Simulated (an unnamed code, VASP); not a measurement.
# LiC in two plane-wave programs

Aim: how closely do two programs agree when they are given the same cell, functional and k mesh? The cell is taken from a series of VASP runs on this material, whose earlier steps may have relaxed, scaled or displaced it; both programs get it as it stands.

Program: the unnamed code. Level of theory: plane waves, with VASP 6.6.1 beside it; relaxation of cell and atoms at HSE06. Results are calculated unless marked as measured.

## Step 1: The structure

Symmetry: Immm, No. 71, orthorhombic system. The conventional cell has a = 3.600 Å, b = 4.801 Å, c = 5.331 Å, α = 90.00°, β = 90.00°, γ = 90.00°. Nearest to C lie 1 C at 1.25 Å and 6 Li at 2.18 to 2.36 Å. Nearest to Li lie 6 C at 2.18 to 2.36 Å. Farther neighbours are not listed.

## Step 2: unnamed code: relaxation of cell and atoms, HSE06

The unnamed code runs on its default PAW (the set named soft_2) files.

The relaxed volume is the usual yardstick between codes: its relative difference is about their pressure difference at one cell divided by the bulk modulus.

Input file input.yaml:

```yaml
crystal:
  lattice:
    - [-1.8000481136, 2.400333328, 2.6655894485]
    - [1.8000481136, -2.400333328, 2.6655894485]
    - [1.8000481136, 2.400333328, -2.6655894485]
  atoms:
    - { symbol: C, position: [0.8700592855, 0.0, 0.8700592855] }
    - { symbol: C, position: [0.1299407145, 0.0, 0.1299407145] }
    - { symbol: Li, position: [0.2620629383, 0.7620629383, 0.5] }
    - { symbol: Li, position: [0.7379370617, 0.2379370617, 0.5] }
hamiltonian:
  xc: { exchange: pbe, correlation: pbe, exx: { coeff: 0.25, omega: 0.2 } }
  pseudopotentials: { kind: paw }
kpoints:
  mp_grid: { grid: [5, 5, 5] }
scf:
  occupations: { method: gaussian, width: 0.03 }
relax:
  f_tol: 0.01
  max_steps: 60
  cell: { stress_tol: 0.05 }
output:
  forces: true
  stress: true
```

The run is started by

```
$ dft run input.yaml --threads 4 --pin off --max-ram 9216MiB --backend cpu --events-out ev --progress --plain --runs-dir out
```

Numbers of over 12 decimals in the logs are rounded to 6 here.

The program printed:

```text
Engine: dft, aarch64-unknown-linux-gnu
Pseudopotentials: kind: paw
Pseudopotential: C, paw, valence charge 4, recommended cutoff 420 eV (normal), C.paw
Pseudopotential: Li, paw, valence charge 3, recommended cutoff 420 eV (normal), Li.paw
Functional definition: unnamed
  parameter a_1 = 0.25
  parameter omega_1 = 0.2/angstrom
  exchange = pbe_x + (-a_1)*pbe_x_sr(omega_1) + a_1*exact_x_sr(omega_1)
  correlation = pbe_c
Crystal: 4 atoms, lattice volume = 46.069 Å³
Basis set: ecut = 420 eV, 891 PW (Γ), exchange–correlation on 54×54×54 points (8 copies of the dense FFT grid, shifted against one another)
Bands: 11, of which v1, the nominal top of the filled ones, is band 7 counted from 1 (6 counted from 0)
Symmetry: 8 space group operations
Space group: Immm (ITA 71), of the structure as read, at distance tolerance 3.6e-5 Å
k-points: 27 of 125
Non-local potential: C, projectors of the file, l = 0: 2, l = 1: 2, l = 2: 1
Non-local potential: Li, projectors of the file, l = 0: 3, l = 1: 2, l = 2: 1
PAW form: soft (Blöchl's): semilocal exchange-correlation on the pseudo side does not see the compensation charge
PAW frozen core: C, regenerated for the run's functional, and the local potential with it (the file was generated under x = pbe(κ = 0.804, μ = 0.219515), c = pbe(β = 0.066725))
PAW one-centre angular grid: C, 110 points (default); XC on 64 Gauss nodes
PAW one-centre angular grid: Li, 110 points (default); XC on 96 Gauss nodes
Initial density: superposition of atomic densities (neutral atoms: chi_scale 0, normalization atom), corrected by the library's trained network
Initial wavefunctions: pseudopotential atomic-orbital guess
Functional: x = pbe(κ = 0.804, μ = 0.219515), c = pbe(β = 0.066725), warm-up for x = pbe(κ = 0.804, μ = 0.219515) + 0.25 (exact − pbe) at short range (hse, ω = 0.2 Å⁻¹), c = pbe(β = 0.066725)
SCF iter   1: F=—  HF=-911.246400 eV  |F-HF|=—  |Δ(HF+E_count)|=         —  Δρ=1.37e-3  dr2=4.13e-4  ethr=1.77e-3  ⟨swp⟩=9.0  Hψ=1442  notcnv=0
preconditioner: auto → none  [insulator: Δε(μ)=3.423 eV  Ē_g=11.159 eV  σ=0.030 eV  W_gap=1.00  n_scr=12 (ndim 8)  ℏωp=17.3 eV  f_vac=0.011  D(μ)=0.00/eV (n_scr^D=0)]
SCF iter   2: F=—  HF=-911.249183 eV  |F-HF|=—  |Δ(HF+E_count)|=   2.78e-3  Δρ=6.07e-4  dr2=5.56e-5  ethr=2.95e-6  ⟨swp⟩=4.1  Hψ=819  notcnv=0  defer=13
SCF iter   3: F=—  HF=-911.250130 eV  |F-HF|=—  |Δ(HF+E_count)|=   9.46e-4  Δρ=1.59e-4  dr2=9.24e-6  ethr=3.97e-7  ⟨swp⟩=3.1  Hψ=677  notcnv=0  defer=2
iter 4 solved again at ethr=1.02e-9 eV; its pass at ethr=6.60e-8 eV (dr2=1.43e-7 eV) is discarded
SCF iter   4: F=—  HF=-911.250174 eV  |F-HF|=—  |Δ(HF+E_count)|=   4.42e-5  Δρ=2.61e-5  dr2=1.41e-7  ethr=1.02e-9  ⟨swp⟩=3.5  Hψ=1195  notcnv=0
SCF iter   5: F=—  HF=-911.250174 eV  |F-HF|=—  |Δ(HF+E_count)|=   4.38e-7  Δρ=4.21e-6  dr2=3.84e-9  ethr=1.01e-9  ⟨swp⟩=3.0  Hψ=602  notcnv=0
SCF iter   6: F=—  HF=-911.250174 eV  |F-HF|=—  |Δ(HF+E_count)|=   1.45e-8  Δρ=3.30e-7  dr2=4.74e-11  ethr=2.74e-11  ⟨swp⟩=3.0  Hψ=624  notcnv=0
SCF iter   7: F=-911.250174 eV  HF=-911.250174 eV  |F-HF|=3.41e-13  |Δ(HF+E_count)|=  9.60e-11  Δρ=4.10e-8  dr2=3.23e-13  ethr=1.00e-12  ⟨swp⟩=3.0  Hψ=591  notcnv=0
SCF 1 converged in 7 iterations: F = -911.250174 eV  dr2 = 3.23e-13
  greatest PAW one-centre occupation: 1.000 electrons in one spin orbital (limit 2), on the Li atom at site 3 (counted from 0), in its partial waves of l = 0
Initial density: handed on by an earlier stage of this run
Initial wavefunctions: those handed on with the density
Functional: x = pbe(κ = 0.804, μ = 0.219515) + 0.25 (exact − pbe) at short range (hse, ω = 0.2 Å⁻¹), c = pbe(β = 0.066725)
Exchange kernel: α = 0.2500, screened, ω = 0.2000 Å⁻¹, Wigner–Seitz truncation, v(0) = 1125.6971 eV·Å³, q-mesh 5×5×5, nearest image of the exchange supercell L = 18.00 Å, pair-density grid 18×18×18, without the augmentation charges, whose exchange is taken in its separable form by FFT convolution over the k-point mesh (sized by the pseudopotential files, 24×20×27 at the most), smooth part of the exact exchange by density-matrix convolution
Frozen-core exchange: fock
iter 1 solved again at ethr=3.49e-5 eV; its pass at ethr=1.00e-1 eV (dr2=4.89e-3 eV) is discarded
SCF iter   1: F=—  HF=-911.407900 eV  |F-HF|=—  |Δ(HF+E_count)|=         —  Δρ=5.23e-3  dr2=6.54e-3  ethr=3.49e-5  ⟨swp⟩=4.8  Hψ=1662  notcnv=0
preconditioner: auto → none  [insulator: Δε(μ)=4.707 eV  Ē_g=12.965 eV  σ=0.030 eV  W_gap=1.00  n_scr=12 (ndim 8)  ℏωp=17.3 eV  f_vac=0.010  D(μ)=0.00/eV (n_scr^D=0)]
SCF iter   2: F=—  HF=-911.405597 eV  |F-HF|=—  |Δ(HF+E_count)|=   2.30e-3  Δρ=1.97e-3  dr2=1.01e-3  ethr=3.49e-5  ⟨swp⟩=3.0  Hψ=732  notcnv=0
SCF iter   3: F=—  HF=-911.408374 eV  |F-HF|=—  |Δ(HF+E_count)|=   2.78e-3  Δρ=9.08e-4  dr2=1.77e-4  ethr=5.63e-6  ⟨swp⟩=3.1  Hψ=704  notcnv=0  defer=1
SCF iter   4: F=—  HF=-911.408324 eV  |F-HF|=—  |Δ(HF+E_count)|=   4.99e-5  Δρ=1.75e-4  dr2=1.04e-5  ethr=1.21e-6  ⟨swp⟩=2.1  Hψ=498  notcnv=0
SCF iter   5: F=—  HF=-911.408357 eV  |F-HF|=—  |Δ(HF+E_count)|=   3.30e-5  Δρ=7.19e-5  dr2=1.56e-6  ethr=4.85e-8  ⟨swp⟩=3.1  Hψ=676  notcnv=0
SCF iter   6: F=-911.408358 eV  HF=-911.408357 eV  |F-HF|=7.25e-7  |Δ(HF+E_count)|=   2.95e-7  Δρ=9.62e-6  dr2=1.86e-7  ethr=1.00e-8  ⟨swp⟩=3.0  Hψ=548  notcnv=0
[...]
SCF 3 converged in 5 iterations: F = -911.408449 eV  dr2 = 2.81e-11
  Residual-converged pass: ⟨swp⟩=3.0  Hψ=607  notcnv=0  max |occ|·‖R‖ = 1.3e-7 eV (tolerance 1.3e-7 eV)  dr2=2.78e-11  dr2_onsite=1.17e-12  max |Δocc| = 0.0e0
hybrid outer 2: dexx = +1.059e-7 eV, tail = 2.50e-9 eV, Δε = 9.16e-4 eV (about 1.77e-5 eV left of the loop's levels), ΔF = 9.52e-4 eV/Å (tail 2.03e-4)
Exchange kernel: α = 0.2500, screened, ω = 0.2000 Å⁻¹, Wigner–Seitz truncation, v(0) = 1125.6971 eV·Å³, q-mesh 5×5×5, nearest image of the exchange supercell L = 18.00 Å, pair-density grid 18×18×18, without the augmentation charges, whose exchange is taken in its separable form by FFT convolution over the k-point mesh (sized by the pseudopotential files, 24×20×27 at the most), smooth part of the exact exchange by density-matrix convolution
Frozen-core exchange: fock
SCF iter   1: F=—  HF=-911.408449 eV  |F-HF|=—  |Δ(HF+E_count)|=         —  Δρ=1.02e-6  dr2=1.62e-10  ethr=8.92e-11  ⟨swp⟩=7.0  Hψ=1027  notcnv=0
SCF iter   2: F=-911.408449 eV  HF=-911.408449 eV  |F-HF|=1.48e-12  |Δ(HF+E_count)|=  4.02e-11  Δρ=1.95e-7  dr2=1.01e-11  ethr=1.04e-12  ⟨swp⟩=3.4  Hψ=561  notcnv=0
SCF 4 converged in 2 iterations: F = -911.408449 eV  dr2 = 1.01e-11
  Residual-converged pass: ⟨swp⟩=3.0  Hψ=619  notcnv=0  max |occ|·‖R‖ = 1.3e-7 eV (tolerance 1.3e-7 eV)  dr2=1.02e-11  dr2_onsite=1.26e-12  max |Δocc| = 0.0e0
hybrid outer 3: dexx = +5.814e-11 eV, tail = 2.34e-11 eV, Δε = 2.07e-5 eV (about 2.02e-6 eV left of the loop's levels), ΔF = 1.32e-4 eV/Å (tail 5.28e-5)
relax step   1: F+E_penalty+E_count = -911.40844879 eV  Δ(F+E_penalty+E_count) = +0.000e0 eV  max|allowed force component| = 1.420e-1 eV/Å  Δτ_max = 0.0000 Å  P = +0.112 GPa  Ω = 46.069 Å³  (20 SCF iters, accepted)
[...]
relax step   2: F+E_penalty+E_count = -911.40859896 eV  Δ(F+E_penalty+E_count) = -1.502e-4 eV  max|allowed force component| = 1.106e-2 eV/Å  Δτ_max = 0.0012 Å  P = +0.106 GPa  Ω = 46.245 Å³  energy of the carried Pulay correction = -1.949e-4 eV  (13 SCF iters, accepted)
[...]
relax step   3: F+E_penalty+E_count = -911.40852004 eV  Δ(F+E_penalty+E_count) = +7.893e-5 eV  max|allowed force component| = 6.379e-3 eV/Å  Δτ_max = 0.0004 Å  P = +0.015 GPa  Ω = 46.361 Å³  energy of the carried Pulay correction = -3.223e-4 eV  (10 SCF iters, accepted)
[...]
relax step   4: F+E_penalty+E_count = -911.40884474 eV  Δ(F+E_penalty+E_count) = -3.247e-4 eV  max|allowed force component| = 5.911e-3 eV/Å  Δτ_max = 0.0000 Å  P = +0.027 GPa  Ω = 46.361 Å³  stress off target by 3.94e-2 GPa  SCF on the basis re-selected at this cell (its energy is not comparable with the rows above)  (6 SCF iters)
basis re-selected at this cell: Δ(F+E_penalty+E_count) = -3.247e-4 eV, ΔP = +0.012 GPa vs the last step (what re-selecting the basis moved, of the pressure what is left beyond the Pulay correction that the steps carried, after the strain that the cell walked since its last selection, with what the two solves' SCF thresholds leave and, on support functions, any second-order correction that the steps lacked; it is no m [...]
hybrid SCF converged: 2 outer / 6 inner (+0 warm-up), last move |dexx| = 5.91e-12 eV, tail = 6.38e-12 eV
Stability not checked: this state was not tested for a lower state beside it, because the functional holds exact exchange (a hybrid, or Hartree-Fock), whose exchange loop this test does not read (fock_operator; see scf.lower_state_search)
Free energy (F): -911.408845 eV
Frozen-core exchange: fock
Harris-Foulkes:  -911.408845 eV  (|F-HF|=1.07e-10)
Internal energy: -911.408845 eV  (E = F + TS)
E sigma→0 (E₀):  -911.408845 eV
Fermi energy:    2.522188 eV
--- Per-component energies (eV) ---
  E_band       = -221.364186
  E_kinetic    = 218.326923
  E_local      = -529.750348  (includes V_loc(G=0)·N_el)
  E_nonlocal   = -10.706247
  E_hartree    = 155.642424
  E_xc         = -94.757243
  E_vxc        = -116.863490  (∫ρ·V_xc dr)
  E_exx        = -40.402246  (= α·E_x^exact, valence–valence)
  E_paw        = -221.685604  (= ΣΔE_a)
  E_vpaw       = -12.851403  (= ΣTr[D̂ρ^β])
  E_aug_tail   = 0.000030  (compensation charges beyond the density's cutoff)
  E_ewald      = -388.042077
  E_core_change = -0.034457  (= ΣΔE_core)
  E_smearing   = -0.000000  (= −TS)
  E_closure    = 0.000000  (closes the sum)
  Σ components = -911.408845   (vs F -911.408845, Δ=0.00e0)
--- Forces (eV/Å), atoms counted from 1 ---
  atom   1  C      0.00000000    -0.00591120    -0.00000000
  atom   2  C      0.00000000     0.00591120     0.00000000
  atom   3  Li     0.00000000    -0.00000000    -0.00063805
  atom   4  Li     0.00000000     0.00000000     0.00063805
  max |Σ_I F_I| component: 0.00e0 eV/Å
--- Stress (GPa, compression-positive) ---
        0.027630       0.000000       0.000000
        0.000000       0.039426      -0.000000
        0.000000      -0.000000       0.014627
  P = ⅓ Tr σ = 0.0272 GPa (0.272 kbar)
--- Band table (eV; the first three rows and the last of 27) ---
  k-point 0: bands = ["-45.7327", "-45.6836", "-13.3096", "-2.1811", "-1.9240", "0.0294", "0.1347", "4.9097", "8.4785"]
  k-point 1: bands = ["-45.7289", "-45.6858", "-13.1910", "-3.0106", "-1.1628", "-0.4487", "-0.2935", "5.7539", "7.0286"]
  k-point 2: bands = ["-45.7226", "-45.6895", "-12.9876", "-3.4504", "-1.6440", "-1.0522", "-0.1032", "5.2137", "7.0969"]
  k-point 26: bands = ["-45.7145", "-45.6977", "-12.9297", "-3.8667", "-1.7767", "-1.4485", "-0.6407", "8.7086", "8.7826"]
  guard bands above this table: 2 of the run's 11 bands. The solve was not asked for them (output.publish_guard_bands: true or output.eigenvalues: true publishes all)
--- Relaxed structure (3 steps of the walk, 3 accepted, 1 SCFs on fresh bases) ---
  F+E_penalty+E_count = -911.40884474 eV   max|allowed force component| = 5.911e-3 eV/Å   (the final SCF, on the basis selected at the relaxed cell)
  cell:  # Å, volume = 46.3610 Å³
    - [-1.805495, 2.403493, 2.670875]
    - [1.805495, -2.403493, 2.670875]
    - [1.805495, 2.403493, -2.670875]
  atoms:
    - { symbol: C, position: [0.870385, 0, 0.870385] }
    - { symbol: C, position: [0.129615, 0, 0.129615] }
    - { symbol: Li, position: [0.262037, 0.762037, 0.5] }
    - { symbol: Li, position: [0.737963, 0.237963, 0.5] }
```

Run time: 20 s. Hardware: 4 threads of Arm Neoverse V2, shared host; peak memory 0.93 GiB; 74 s of CPU time.

[end of part 1 of 2]

[Lines on the potential files, build, host, timing and source positions are cut from VASP's logs without a mark.]

[Logs are printed without paths, hosts, clocks, repeated set-up lines and the standing remarks that a program may print on its own settings, such as how far it seeks lower states.]

[Hosts, paths, dates, database ids (printed as entryN), source tags and the programs' standing remarks are cut or masked in the printed files.]
